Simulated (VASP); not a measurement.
# MnSe (Fm-3m) in VASP: a series of runs, part 2 of 2

VASP 6.6.1. The steps go on from the part before.

### 4 Single point, r2SCAN+U, collinear spin, typed start

Contents of POSCAR:

```
MnSe
1.0
    0.0000000000      2.7200000000      2.7200000000
    2.7200000000      0.0000000000      2.7200000000
    2.7200000000      2.7200000000      0.0000000000
Mn Se
1 1
Direct
    0.0000000000      0.0000000000      0.0000000000
    0.5000000000      0.5000000000      0.5000000000
```

Contents of INCAR.step1:

```
SYSTEM = MnSe
  ALGO = Normal
  EDIFF = 1E-4
  ENCUT = 520
  GGA = PE
  ISMEAR = -1
  ISPIN = 2
  LASPH = .TRUE.
  LCHARG = .FALSE.
  LDAU = .TRUE.
  LDAUJ = 0 0
  LDAUL = 2 -1
  LDAUTYPE = 2
  LDAUU = 5 0
  LMAXMIX = 4
  LREAL = .FALSE.
  LWAVE = .TRUE.
  MAGMOM = 4 0
  NBANDS = 20
  NELM = 150
  PREC = Accurate
  SIGMA = 0.15
```

Contents of INCAR.step2:

```
SYSTEM = MnSe
  ALGO = Normal
  EDIFF = 1E-6
  ENCUT = 520
  ISIF = 2
  ISMEAR = -1
  ISPIN = 2
  ISTART = 1
  LASPH = .TRUE.
  LCHARG = .FALSE.
  LDAU = .TRUE.
  LDAUJ = 0 0
  LDAUL = 2 -1
  LDAUPRINT = 1
  LDAUTYPE = 2
  LDAUU = 5 0
  LMAXMIX = 4
  LMIXTAU = .TRUE.
  LORBIT = 11
  LREAL = .FALSE.
  LWAVE = .FALSE.
  MAGMOM = 4 0
  METAGGA = R2SCAN
  NBANDS = 20
  NELM = 150
  PREC = Accurate
  SIGMA = 0.15
```

Contents of KPOINTS:

```
k-points
0
G
  6 6 6
  0 0 0
```

Potentials or basis: VASP PAW PBE potentials, release 64 (Mn_pv, Se).

Command:

```sh
$ cat potpaw_PBE.64/Mn_pv/POTCAR potpaw_PBE.64/Se/POTCAR > POTCAR
$ cp INCAR.step1 INCAR
$ mpirun -np 1 vasp_std > vasp.out
$ cp INCAR.step2 INCAR
$ mpirun -np 1 vasp_std > vasp.out
```

OUTCAR:

```text
SYSTEM = MnSe
   EDIFF = 1E-6
   ENCUT = 520
   ISIF = 2
   ISMEAR = -1
   ISPIN = 2
   ISTART = 1
   LASPH = .TRUE.
   LORBIT = 11
   LREAL = .FALSE.
   METAGGA = R2SCAN
   NELM = 150
   PREC = Accurate

 ion  position               nearest neighbor table
   1  0.000  0.000  0.000-   2 2.72   2 2.72   2 2.72   2 2.72   2 2.72   2 2.72
   2  0.500  0.500  0.500-   1 2.72   1 2.72   1 2.72   1 2.72   1 2.72   1 2.72

  LATTYP: Found a face centered cubic cell.
 ALAT       =     5.4400000000

  Lattice vectors:

 A1 = (   0.0000000000,   2.7200000000,   2.7200000000)
 A2 = (   2.7200000000,   0.0000000000,   2.7200000000)
 A3 = (   2.7200000000,   2.7200000000,   0.0000000000)

Analysis of symmetry for initial positions (statically):
=====================================================================
 Subroutine PRICEL returns:
 Original cell was already a primitive cell.

 Routine SETGRP: Setting up the symmetry group for a
 face centered cubic supercell.

 Subroutine GETGRP returns: Found 48 space group operations
[... 595 lines left out ...]
      6       4.3398      0.99992
[... 357 lines left out ...]
     19      21.3576      0.00000
     20      23.3175      0.00000

------------------------ aborting loop because EDIFF is reached ----------------------------------------

  FORCE on cell =-STRESS in cart. coord.  units (eV):
  Direction    XX          YY          ZZ          XY          YZ          ZX
  --------------------------------------------------------------------------------------
  -------------------------------------------------------------------------------------
  Total        1.1973112      1.1973112      1.1973112     -0.0000000      0.0000000     -0.0000000
  in kB       47.6629510     47.6629510     47.6629510     -0.0000000      0.0000000     -0.0000000
  external PRESSURE =      47.6629510 kB  Pullay stress =       0.0000000 kB

 VOLUME and BASIS-vectors are now :
 -----------------------------------------------------------------------------
  energy-cutoff  :      520.00
  volume of cell :       40.25
      direct lattice vectors                 reciprocal lattice vectors
     0.000000000  2.720000000  2.720000000    -0.183823529  0.183823529  0.183823529
     2.720000000  0.000000000  2.720000000     0.183823529 -0.183823529  0.183823529
     2.720000000  2.720000000  0.000000000     0.183823529  0.183823529 -0.183823529

 POSITION                                       TOTAL-FORCE (eV/Angst)
 -----------------------------------------------------------------------------------
      0.00000      0.00000      0.00000         0.000000      0.000000      0.000000
      2.72000      2.72000      2.72000         0.000000     -0.000000     -0.000000
 -----------------------------------------------------------------------------------
    total drift:                               -0.000000      0.000000      0.000000

  FREE ENERGIE OF THE ION-ELECTRON SYSTEM (eV)
  ---------------------------------------------------
  free  energy   TOTEN  =       -29.7194871790 eV

  energy  without entropy=      -29.7169735535  energy(sigma->0) =      -29.71823037

 total charge

# of ion       s       p       d       tot
------------------------------------------
    1        0.224   6.157   4.876  11.256
    2        1.433   2.555   0.020   4.008
--------------------------------------------------
tot          1.657   8.711   4.896  15.264

 magnetization (x)

# of ion       s       p       d       tot
------------------------------------------
    1        0.053   0.038   4.596   4.688
    2        0.018   0.021   0.010   0.049
--------------------------------------------------
tot          0.071   0.059   4.607   4.737
```

OUTCAR.step1:

```text
SYSTEM = MnSe
   EDIFF = 1E-4
   ENCUT = 520
   GGA = PE
   ISMEAR = -1
   ISPIN = 2
   LASPH = .TRUE.
   LREAL = .FALSE.
[... 969 lines left out ...]
      0.00000      0.00000      0.00000         0.000000     -0.000000     -0.000000
      2.72000      2.72000      2.72000         0.000000      0.000000      0.000000
 -----------------------------------------------------------------------------------
    total drift:                               -0.000000      0.000000      0.000000

  FREE ENERGIE OF THE ION-ELECTRON SYSTEM (eV)
  ---------------------------------------------------
  free  energy   TOTEN  =       -11.8088334985 eV

  energy  without entropy=      -11.8017225239  energy(sigma->0) =      -11.80527801
```

OSZICAR.step1:

```text
N       E                     dE             d eps       ncg     rms          rms(c)
DAV:   1     0.160220643864E+03    0.16022E+03   -0.10151E+04  1288   0.954E+02
DAV:   2    -0.230787131131E+01   -0.16253E+03   -0.15251E+03  1336   0.278E+02
DAV:   3    -0.103907927379E+02   -0.80829E+01   -0.79959E+01  1500   0.677E+01
DAV:   4    -0.104827743253E+02   -0.91982E-01   -0.91940E-01  1432   0.731E+00
DAV:   5    -0.104839649583E+02   -0.11906E-02   -0.11906E-02  1444   0.849E-01    0.987E+00
DAV:   6    -0.113625694074E+02   -0.87860E+00   -0.56841E+00  1396   0.266E+01    0.109E+01
DAV:   7    -0.117356676755E+02   -0.37310E+00   -0.52651E-01  1368   0.657E+00    0.618E+00
DAV:   8    -0.117986687580E+02   -0.63001E-01   -0.72472E-02  1344   0.245E+00    0.331E+00
DAV:   9    -0.118087545832E+02   -0.10086E-01   -0.19360E-02  1340   0.140E+00    0.361E-01
DAV:  10    -0.118081797499E+02    0.57483E-03   -0.34661E-03  1396   0.622E-01    0.204E-01
DAV:  11    -0.118087180349E+02   -0.53829E-03   -0.42288E-04  1368   0.212E-01    0.724E-02
DAV:  12    -0.118088240563E+02   -0.10602E-03   -0.83470E-05  1012   0.104E-01    0.406E-02
DAV:  13    -0.118088334985E+02   -0.94421E-05   -0.11970E-05   676   0.299E-02
   1 F= -.11808833E+02 E0= -.11805278E+02  d E =-.711097E-02  mag=     4.9980
```

It took 73 s on 1 thread of Intel Xeon Platinum 8488C (Sapphire Rapids), shared host; peak memory 0.2 GiB.

What came out:

```yaml
Free_energy: -29.7195 eV
Pressure: 4.8 GPa
Band_gap_on_the_k_mesh: 0.92 eV, indirect (least direct gap 2.85 eV)
Net_moment: 5.00 μB per cell
Site_moments: Mn +4.69; Se +0.05 μB
Valence_electrons_inside_the_program's_atomic_spheres: Mn 11.26; Se 4.01
```

Levels at points of the mesh, in eV from the valence-band top:
Spin up:
| k point | band 9 | band 10 | band 11 | band 12 | band 13 | band 14 | band 15 | band 16 |
| --- | --- | --- | --- | --- | --- | --- | --- | --- |
| (0.00, 0.00, 0.00) | -5.79 | -0.94 | -0.94 | -0.94 | 2.07 | 8.75 | 8.75 | 8.75 |
| (0.50, 0.00, 0.00) | -5.54 | -4.62 | 0.00 | 0.00 | 3.45 | 5.81 | 5.81 | 8.69 |
| (0.50, 0.50, 0.00) | -5.25 | -5.03 | -2.74 | -2.74 | 0.92 | 5.26 | 11.69 | 12.40 |
Spin down:
```tsv
k point	band 4	band 5	band 6	band 7	band 8	band 9	band 10	band 11
(0.00, 0.00, 0.00)	-14.23	-0.78	-0.78	-0.78	3.35	3.35	3.35	3.45
(0.50, 0.00, 0.00)	-13.05	-5.70	-2.06	-2.06	4.12	4.75	4.75	4.77
(0.50, 0.50, 0.00)	-12.81	-5.00	-2.52	-2.52	1.68	2.80	4.02	5.08
```

Eigenvalues of the final occupation matrices:
| site | spin | trace | eigenvalues |
| --- | --- | --- | --- |
| site 1 d | 1 | 4.75 | 0.94 0.94 0.94 0.96 0.96 |
| site 1 d | 2 | 0.14 | 0.01 0.01 0.01 0.06 0.06 |

Caveat: the PAW data sets were made with another functional, which shifts forces and pressure a little; a cell with one magnetic atom can't hold antiferromagnetic order, which such compounds often take. The state reached can hang on the start; a lower one may exist.

### 5 Single point, r2SCAN+U, collinear spin, typed start

POSCAR is that of step 4.

Contents of INCAR.step1:

```
SYSTEM = MnSe
PREC     = Accurate       ! precision mode
ENCUT    = 520            ! plane-wave cutoff, eV
ISMEAR   = -1             ! smearing method
SIGMA    = 0.15           ! smearing width, eV
LREAL    = .False.        ! projectors in reciprocal space
LASPH    = .True.         ! aspherical terms in the spheres
NELM     = 150            ! most SCF steps
ISPIN    = 2              ! spin polarisation
MAGMOM   = 4 0            ! initial moments
LMAXMIX  = 4              ! l up to which the mixer works
LDAU     = .True.         ! DFT+U
LDAUTYPE = 2            
LDAUL    = 2 -1           ! shell
LDAUU    = 5 0            ! U, eV
LDAUJ    = 0 0          
NBANDS   = 20             ! bands
GGA      = PE             ! functional
ALGO     = Normal         ! electronic algorithm
EDIFF    = 1E-4           ! SCF threshold, eV
LWAVE    = .True.         ! write WAVECAR
LCHARG   = .False.        ! write CHGCAR
```

Contents of INCAR.step2:

```
SYSTEM = MnSe
PREC     = Accurate       ! precision mode
ENCUT    = 520            ! plane-wave cutoff, eV
EDIFF    = 1E-6           ! SCF threshold, eV
ISMEAR   = -1             ! smearing method
SIGMA    = 0.15           ! smearing width, eV
LREAL    = .False.        ! projectors in reciprocal space
LASPH    = .True.         ! aspherical terms in the spheres
NELM     = 150            ! most SCF steps
ALGO     = Normal         ! electronic algorithm
ISIF     = 2              ! what is computed and relaxed
LWAVE    = .False.        ! write WAVECAR
LCHARG   = .True.         ! write CHGCAR
ISPIN    = 2              ! spin polarisation
MAGMOM   = 4 0            ! initial moments
LORBIT   = 11             ! projections on sites
LMAXMIX  = 4              ! l up to which the mixer works
LDAU     = .True.         ! DFT+U
LDAUTYPE = 2            
LDAUL    = 2 -1           ! shell
LDAUU    = 5 0            ! U, eV
LDAUJ    = 0 0          
LDAUPRINT= 1            
METAGGA  = R2SCAN         ! meta-GGA
LMIXTAU  = .True.       
LELF     = .True.         ! ELF
LVHAR    = .True.       
NBANDS   = 20             ! bands
ISTART   = 1
```

Contents of KPOINTS:

```
regular mesh
0
Gamma
  7 7 7
  0 0 0
```

Command:

```sh
$ cat potpaw_PBE.64/Mn_pv/POTCAR potpaw_PBE.64/Se/POTCAR > POTCAR
$ cp INCAR.step1 INCAR
$ mpirun -np 1 vasp_std > vasp.out
$ cp INCAR.step2 INCAR
$ mpirun -np 1 vasp_std > vasp.out
```

Run time: 94 s. Hardware: 1 thread of Intel Xeon Platinum 8488C (Sapphire Rapids), shared host; peak memory 0.21 GiB.

The run converged. Its results:

```
Free energy                                           : -29.7226 eV
Pressure                                              : 4.7 GPa
Band gap on the k mesh                                : 1.14 eV, indirect (least direct gap 2.85 eV)
Net moment                                            : 5.00 μB per cell
Site moments                                          : Mn +4.69; Se +0.05 μB
Valence electrons inside the program's atomic spheres : Mn 11.26; Se 4.01
```

Levels at points of the mesh, in eV from the valence-band top:
Spin up:
```
           k point  band 10  band 11  band 12  band 13  band 14  band 15
(0.00, 0.00, 0.00)    -0.94    -0.94    -0.94     2.07     8.75     8.75
```
Spin down:
| k point | band 5 | band 6 | band 7 | band 8 | band 9 | band 10 |
| --- | --- | --- | --- | --- | --- | --- |
| (0.00, 0.00, 0.00) | -0.79 | -0.79 | -0.79 | 3.35 | 3.35 | 3.35 |

Eigenvalues of the final occupation matrices:
```csv
site,spin,trace,eigenvalues
site 1 d,1,4.75,0.94 0.94 0.94 0.96 0.96
site 1 d,2,0.14,0.01 0.01 0.01 0.06 0.06
```

Caveat: the PAW data sets were made with another functional, which shifts forces and pressure a little; an odd mesh through Γ misses points on the zone boundary, where band edges often lie; a cell with one magnetic atom can't hold antiferromagnetic order, which such compounds often take.

### 6 The runs side by side

```tsv
k mesh	mesh quality	gap on the mesh (eV)	pressure (GPa)	moment (μB)
3 × 3 × 3	coarse	2.23	6.1	5.00
4 × 4 × 4	coarse	0.91	5.1	5.00
6 × 6 × 6	not flagged	0.92	4.8	5.00
7 × 7 × 7	not flagged	1.14	4.7	5.00
```

Alike in all rows: task single point; level r2SCAN+U; potentials or basis VASP PAW PBE potentials, release 64 (Mn_pv, Se); spin collinear, typed start; Mn d U = 5.0 eV; cell as given; cutoff (eV) 520; smearing fermi-dirac 0.15 eV.

Caveats: some runs use coarse meshes; the PAW data sets were made with another functional, which shifts forces and pressure a little; a cell with one magnetic atom can't hold antiferromagnetic order, which such compounds often take; an odd mesh through Γ misses points on the zone boundary, where band edges often lie (some runs).

Absolute energies hang on the potentials; compare differences alone.
